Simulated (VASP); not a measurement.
# FeI2 (P-3m1) in VASP: a series of runs

Runs on FeI2. Level: r2SCAN+U. Tasks: single point.

Program: VASP 6.6.1. These are calculated values, not measurements. Logs are shortened: lines on timing, memory, paths and dates and some standing lists are left out, and cuts for length are marked.

**1. The cell of the first run**

It takes space group P-3m1 (No. 164, trigonal). The conventional cell has a = 4.040 Å, b = 4.040 Å, c = 6.750 Å, α = 90.00°, β = 90.00°, γ = 120.00°. Within 3.8 Å of Fe (site symmetry -3m) lie 6 I at 2.88 Å. Within 3.8 Å of I (site symmetry 3m) lie 3 Fe at 2.88 Å.

**2. Single point, r2SCAN+U, collinear spin, ferromagnetic start**

POSCAR

```
FeI2
1.0
    4.0399994600      0.0000000000      0.0000000000
   -2.0199997300      3.4987421600      0.0000000000
    0.0000000000      0.0000000000      6.7500010000
Fe I
1 2
Direct
    0.0000000000      0.0000000000      0.0000000000
    0.3333333333      0.6666666667      0.2500000000
    0.6666666667      0.3333333333      0.7500000000
```

INCAR.step1

```
SYSTEM = FeI2
PREC = Accurate ; ENCUT = 520
ISMEAR = 0 ; SIGMA = 0.05
LREAL = .FALSE. ; LASPH = .TRUE.
NELM = 150 ; ISPIN = 2
MAGMOM = 4 0 0 ; LMAXMIX = 4
LDAU = .TRUE. ; LDAUTYPE = 2
LDAUL = 2 -1 ; LDAUU = 2.5 0
LDAUJ = 0 0 ; NBANDS = 22
GGA = PE ; ALGO = Normal
EDIFF = 1E-4 ; LWAVE = .TRUE.
LCHARG = .FALSE.
```

INCAR.step2

```
SYSTEM = FeI2
PREC = Accurate ; ENCUT = 520
EDIFF = 1E-6 ; ISMEAR = 0
SIGMA = 0.05 ; LREAL = .FALSE.
LASPH = .TRUE. ; NELM = 150
ALGO = Normal ; ISIF = 2
LWAVE = .FALSE. ; LCHARG = .TRUE.
ISPIN = 2 ; MAGMOM = 4 0 0
LORBIT = 11 ; LMAXMIX = 4
LDAU = .TRUE. ; LDAUTYPE = 2
LDAUL = 2 -1 ; LDAUU = 2.5 0
LDAUJ = 0 0 ; LDAUPRINT = 1
METAGGA = R2SCAN ; LMIXTAU = .TRUE.
LELF = .TRUE. ; LVHAR = .TRUE.
NBANDS = 22 ; ISTART = 1
```

KPOINTS

```
Automatic mesh
0
G
  5 5 3
  0 0 0
```

Potentials or basis: VASP PAW PBE potentials, release 64 (Fe, I).

The run is started by

```
cat potpaw_PBE.64/Fe/POTCAR potpaw_PBE.64/I/POTCAR > POTCAR
cp INCAR.step1 INCAR
mpirun -np 1 vasp_std > vasp.out
cp INCAR.step2 INCAR
mpirun -np 1 vasp_std > vasp.out
```

OUTCAR:

```text
SYSTEM = FeI2
   PREC = Accurate
   ENCUT = 520
   EDIFF = 1E-6
   ISMEAR = 0
   LREAL = .FALSE.
   LASPH = .TRUE.
   NELM = 150
   ISIF = 2
   ISPIN = 2
   LORBIT = 11
   METAGGA = R2SCAN
   ISTART = 1

 ion  position               nearest neighbor table
   1  0.000  0.000  0.000-   2 2.88   3 2.88   3 2.88   2 2.88   3 2.88   2 2.88
   2  0.333  0.667  0.250-   1 2.88   1 2.88   1 2.88
   3  0.667  0.333  0.750-   1 2.88   1 2.88   1 2.88

  LATTYP: Found a hexagonal cell.
 ALAT       =     4.0399994600
 C/A-ratio  =     1.6707925501

  Lattice vectors:

 A1 = (   4.0399994600,   0.0000000000,   0.0000000000)
 A2 = (  -2.0199997300,   3.4987421600,   0.0000000000)
 A3 = (   0.0000000000,   0.0000000000,   6.7500010000)

Analysis of symmetry for initial positions (statically):
=====================================================================
 Subroutine PRICEL returns:
 Original cell was already a primitive cell.

 Routine SETGRP: Setting up the symmetry group for a
 hexagonal supercell.

 Subroutine GETGRP returns: Found 12 space group operations
 (whereof 12 operations were pure point group operations)
 out of a pool of 24 trial point group operations.

The static configuration has the point symmetry D_3d.

Analysis of symmetry for dynamics (positions and initial velocities):
=====================================================================
 Subroutine PRICEL returns:
 Original cell was already a primitive cell.

 Routine SETGRP: Setting up the symmetry group for a
 hexagonal supercell.

 Subroutine GETGRP returns: Found 12 space group operations
 (whereof 12 operations were pure point group operations)
 out of a pool of 24 trial point group operations.

The dynamic configuration has the point symmetry D_3d.

Analysis of structural, dynamic, and magnetic symmetry:
=====================================================================
 Subroutine PRICEL returns:
 Original cell was already a primitive cell.

 Routine SETGRP: Setting up the symmetry group for a
 hexagonal supercell.

 Subroutine GETGRP returns: Found 12 space group operations
 (whereof 12 operations were pure point group operations)
 out of a pool of 24 trial point group operations.

The overall configuration has the point symmetry D_3d.

 Subroutine INISYM returns: Found 12 space group operations
 (whereof 12 operations are pure point group operations),
 and found     1 'primitive' translations

----------------------------------------------------------------------------------------

                                     Primitive cell

  volume of cell :      95.4107

  direct lattice vectors                    reciprocal lattice vectors
     4.039999460  0.000000000  0.000000000     0.247524786  0.142908502  0.000000000
    -2.019999730  3.498742160  0.000000000     0.000000000  0.285817003  0.000000000
     0.000000000  0.000000000  6.750001000     0.000000000  0.000000000  0.148148126

  length of vectors
     4.039999460  4.039999457  6.750001000     0.285817003  0.285817003  0.148148126

  position of ions in fractional coordinates (direct lattice)
     0.000000000  0.000000000  0.000000000
     0.333333333  0.666666667  0.250000000
     0.666666667  0.333333333  0.750000000

  ion indices of the primitive-cell ions
   primitive index   ion index
                 1           1
                 2           2
                 3           3

----------------------------------------------------------------------------------------

 KPOINTS: Automatic mesh

Automatic generation of k-mesh.
 Grid dimensions read from file:
 generate k-points for:    5    5    3

 Generating k-lattice:

  Cartesian coordinates                     Fractional coordinates (reciprocal lattice)
     0.049504957  0.028581700  0.000000000     0.200000000  0.000000000  0.000000000
     0.000000000  0.057163401  0.000000000     0.000000000  0.200000000  0.000000000
     0.000000000  0.000000000  0.049382709     0.000000000  0.000000000  0.333333333

  Length of vectors
     0.057163401  0.057163401  0.049382709

  Shift w.r.t. Gamma in fractional coordinates (k-lattice)
[... 25 lines left out ...]
   dimension x,y,z NGXF=    60 NGYF=   60 NGZF=  100
   ions per type =               1   2
   NGX,Y,Z   is equivalent  to a cutoff of  12.34, 12.34, 12.31 a.u.
   NGXF,Y,Z  is equivalent  to a cutoff of  24.69, 24.69, 24.63 a.u.
 SYSTEM =  FeI2
   PREC   = accura    normal or accurate (medium, high low for compatibility)
   ISTART =      1    job   : 0-new  1-cont  2-samecut
   ICHARG =      0    charge: 1-file 2-atom 10-const
   ISPIN  =      2    spin polarized calculation?
   LNONCOLLINEAR =      F non collinear calculations
   LSORBIT =      F    spin-orbit coupling
   LASPH  =      T    aspherical Exc in radial PAW
   ENCUT  =  520.0 eV  38.22 Ry    6.18 a.u.   7.51  7.51 12.55*2*pi/ulx,y,z
   NELM   =    150;   NELMIN=  2; NELMDL=  0     # of ELM steps
   EDIFF  = 0.1E-05   stopping-criterion for ELM
   LREAL  =      F    real-space projection
   EDIFFG = 0.1E-04   stopping-criterion for IOM
   NSW    =      0    number of steps for IOM
   IBRION =     -1    ionic relax: 0-MD 1-quasi-New 2-CG
   NFREE  =      0    steps in history (QN), initial steepest desc. (CG)
   ISIF   =      2    stress and relaxation
   ISYM   =      2    0-nonsym 1-usesym 2-fastsym
   POTIM  = 0.5000    time-step for ionic-motion
   TEBEG  =    0.0;   TEEND  =   0.0 temperature during run
   PSTRESS=    0.0 pullay stress
   NELECT =      22.0000    total number of electrons
   NUPDOWN=      -1.0000    fix difference up-down
   EMIN   =  10.00;   EMAX   =-10.00  energy-range for DOS
   EFERMI =   0.00;   METHOD = LEGACY
   ISMEAR =     0;   SIGMA  =   0.05  broadening in eV -4-tet -1-fermi 0-gaus
   EFERMI_NEDOS =   21; number of points for ismear=-14 and -15
   IALGO  =     38    algorithm
   IMIX   =      4    mixing-type and parameters
     AMIX     =   0.40;   BMIX     =  1.00
     AMIX_MAG =   1.60;   BMIX_MAG =  1.00
  volume/ion in A,a.u.               =      31.80       214.62
  Fermi-wavevector in a.u.,A,eV,Ry     =   1.003884  1.897065 13.711711  1.007782
  Thomas-Fermi vector in A             =   2.136464
   LORBIT       =     11    0 simple, 1 ext, 2 COOP (PROOUT), +10 PAW based schemes
 LDA+U is selected, type is set to LDAUTYPE =  2
   angular momentum for each species LDAUL =     2   -1
   U (eV)           for each species LDAUU =   2.5  0.0
   J (eV)           for each species LDAUJ =   0.0  0.0
   METAGGA = R2SCAN    functional components
   LHFCALC =     F    Hartree Fock is set to
   AEXX    =    0.0000 exact exchange contribution
   IVDW    =     0    specifies the selected vdW correction
   LEPSILON=     F    determine dielectric tensor
   LRPA    =     F    only Hartree local field effects (RPA)
 spin polarized calculation
 Gauss-broadening in eV      SIGMA  =   0.05
  energy-cutoff  :      520.00
  volume of cell :       95.41
 maximum number of plane-waves:      2593
 NGX is ok and might be reduce to    30
   NGX = 15   NGY = 15   NGZ = 25

atom =   1  type =  1  l = 2

 onsite density matrix

spin component  1

  0.9616  0.0000 -0.0000 -0.0100 -0.0000
  0.0000  0.9684  0.0000  0.0000 -0.0100
 -0.0000  0.0000  0.9482 -0.0000 -0.0000
 -0.0100  0.0000 -0.0000  0.9684  0.0000
 -0.0000 -0.0100 -0.0000  0.0000  0.9616

spin component  2

  0.0659 -0.0000 -0.0000 -0.0509 -0.0000
 -0.0000  0.0697  0.0000 -0.0000 -0.0509
 -0.0000  0.0000  0.9264  0.0000 -0.0000
 -0.0509 -0.0000  0.0000  0.0697 -0.0000
 -0.0000 -0.0509 -0.0000 -0.0000  0.0659

 occupancies and eigenvectors

  o =  0.0168  v =  0.0000  0.0000  0.0000  0.0000  0.0000  0.0000  0.6936  0.0000  0.0000  0.7204      0.0000  0.0000  0.0000  0.0000  0.0000  0.0000  0.0000  0.0000  0.0000  0.0000
  o =  0.0168  v =  0.0000  0.0000  0.0000  0.0000  0.0000  0.7204 -0.0000 -0.0000  0.6936 -0.0000      0.0000  0.0000  0.0000  0.0000  0.0000  0.0000  0.0000  0.0000  0.0000  0.0000
  o =  0.1187  v =  0.0000  0.0000  0.0000  0.0000  0.0000  0.0000 -0.7204  0.0000 -0.0000  0.6936      0.0000  0.0000  0.0000  0.0000  0.0000  0.0000  0.0000  0.0000  0.0000  0.0000
  o =  0.1187  v =  0.0000  0.0000  0.0000  0.0000  0.0000  0.6936  0.0000 -0.0000 -0.7204 -0.0000      0.0000  0.0000  0.0000  0.0000  0.0000  0.0000  0.0000  0.0000  0.0000  0.0000
  o =  0.9264  v =  0.0000  0.0000  0.0000  0.0000  0.0000  0.0000 -0.0000 -1.0000 -0.0000  0.0000      0.0000  0.0000  0.0000  0.0000  0.0000  0.0000  0.0000  0.0000  0.0000  0.0000
  o =  0.9482  v = -0.0000 -0.0000 -1.0000 -0.0000 -0.0000  0.0000  0.0000  0.0000  0.0000  0.0000      0.0000  0.0000  0.0000  0.0000  0.0000  0.0000  0.0000  0.0000  0.0000  0.0000
  o =  0.9544  v =  0.0000  0.5838 -0.0000  0.0000  0.8119  0.0000  0.0000  0.0000  0.0000  0.0000      0.0000  0.0000  0.0000  0.0000  0.0000  0.0000  0.0000  0.0000  0.0000  0.0000
  o =  0.9544  v = -0.8119  0.0000 -0.0000 -0.5838  0.0000  0.0000  0.0000  0.0000  0.0000  0.0000      0.0000  0.0000  0.0000  0.0000  0.0000  0.0000  0.0000  0.0000  0.0000  0.0000
  o =  0.9756  v =  0.0000 -0.8119 -0.0000 -0.0000  0.5838  0.0000  0.0000  0.0000  0.0000  0.0000      0.0000  0.0000  0.0000  0.0000  0.0000  0.0000  0.0000  0.0000  0.0000  0.0000
  o =  0.9756  v = -0.5838 -0.0000 -0.0000  0.8119  0.0000  0.0000  0.0000  0.0000  0.0000  0.0000      0.0000  0.0000  0.0000  0.0000  0.0000  0.0000  0.0000  0.0000  0.0000  0.0000

 number of electron      22.0000002 magnetization       4.0000001

 Free energy of the ion-electron system (eV)
  ---------------------------------------------------
  ext. energy  EPLUGINS =         0.00000000
  ---------------------------------------------------
  free energy    TOTEN  =       -63.61862299 eV

  energy without entropy =      -63.61862299  energy(sigma->0) =      -63.61862299

 E-fermi :   3.3098     XC(G=0):  -9.2432

 val. band max:        3.0332870729   @ k =   0.0000   0.0000   0.3333
 cond. band min:       5.0706112134   @ k =   0.0000   0.4000   0.3333
 fundamental gap:      2.0373241405
 Fermi energy:         3.3098347064

 spin component 1

 k-point     1 :       0.0000    0.0000    0.0000
  band No.  band energies     occupation
      1     -10.0867      1.00000
      2      -9.2232      1.00000
      3      -2.3430      1.00000
      4      -2.3427      1.00000
      5      -1.7049      1.00000
      6      -1.6253      1.00000
[... 289 lines left out ...]
     21      14.0736      0.00000
     22      15.0016      0.00000
 Fermi energy:         3.3098347064

 spin component 2

 k-point     1 :       0.0000    0.0000    0.0000
  band No.  band energies     occupation
      1      -9.9627      1.00000
      2      -9.1023      1.00000
      3      -1.3219      1.00000
      4       1.7825      1.00000
      5       1.7825      1.00000
      6       2.2884      1.00000
[... 289 lines left out ...]
     21      14.2992      0.00000
     22      15.4274      0.00000

------------------------ aborting loop because EDIFF is reached ----------------------------------------

  FORCE on cell =-STRESS in cart. coord.  units (eV):
  Direction    XX          YY          ZZ          XY          YZ          ZX
  --------------------------------------------------------------------------------------
  -------------------------------------------------------------------------------------
  Total        0.4582300      0.4582300     -0.3734321      0.0000000      0.0000000      0.0000000
  in kB        7.6947951      7.6947951     -6.2708324      0.0000000      0.0000000      0.0000000
  external PRESSURE =       3.0395859 kB  Pullay stress =       0.0000000 kB

 VOLUME and BASIS-vectors are now :
 -----------------------------------------------------------------------------
  energy-cutoff  :      520.00
  volume of cell :       95.41
      direct lattice vectors                 reciprocal lattice vectors
     4.039999460  0.000000000  0.000000000     0.247524786  0.142908502  0.000000000
    -2.019999730  3.498742160  0.000000000     0.000000000  0.285817003  0.000000000
     0.000000000  0.000000000  6.750001000     0.000000000  0.000000000  0.148148126

 POSITION                                       TOTAL-FORCE (eV/Angst)
 -----------------------------------------------------------------------------------
      0.00000      0.00000      0.00000         0.000000      0.000000      0.000000
     -0.00000      2.33249      1.68750         0.000000      0.000000     -0.416907
      2.02000      1.16625      5.06250        -0.000000      0.000000      0.416907
 -----------------------------------------------------------------------------------
    total drift:                                0.000000      0.000000     -0.000000

  FREE ENERGIE OF THE ION-ELECTRON SYSTEM (eV)
  ---------------------------------------------------
  free  energy   TOTEN  =       -63.6186229902 eV

  energy  without entropy=      -63.6186229902  energy(sigma->0) =      -63.61862299

 total charge

# of ion       s       p       d       tot
------------------------------------------
    1        0.273   0.258   5.991   6.522
    2        1.510   2.838   0.019   4.368
    3        1.510   2.838   0.019   4.368
--------------------------------------------------
tot          3.293   5.935   6.029  15.257

 magnetization (x)

# of ion       s       p       d       tot
------------------------------------------
    1        0.038   0.021   3.608   3.667
    2        0.008   0.078   0.001   0.087
    3        0.008   0.078   0.001   0.087
--------------------------------------------------
tot          0.053   0.178   3.610   3.841
```

Run time: 1.8 min. Hardware: 1 thread of Intel Xeon Platinum 8488C (Sapphire Rapids), shared host; peak memory 0.26 GiB.

Results:

| Property | Result |
| --- | --- |
| Free energy | -63.6186 eV |
| Pressure | 0.3 GPa |
| Largest force | 0.417 eV/Å |
| Band gap on the k mesh | 2.04 eV (least direct gap 2.22 eV) |
| Net moment | 4.00 μB per cell |
| Site moments | Fe +3.67; I +0.09 μB |
| Valence electrons inside the program's atomic spheres | Fe 6.52; I 4.37 |

Forces in eV/Å, atoms in the order of the input:
```
Fe   0.000  0.000  0.000
I    0.000  0.000 -0.417
I    0.000  0.000  0.417
```

Stress tensor (GPa, compression positive):
```
 0.77  0.00  0.00
 0.00  0.77  0.00
 0.00  0.00 -0.63
```

Eigenvalues of the final occupation matrices:
| site | spin | trace | eigenvalues |
| --- | --- | --- | --- |
| site 1 d | 1 | 4.81 | 0.95 0.95 0.95 0.98 0.98 |
| site 1 d | 2 | 1.20 | 0.02 0.02 0.12 0.12 0.93 |

Caveat: the PAW data sets were made with another functional, which shifts forces and pressure a little; spin-orbit coupling is left out, which moves the levels of the heavy elements. The state reached can hang on the start; a lower one may exist.

[end of part 1 of 2]
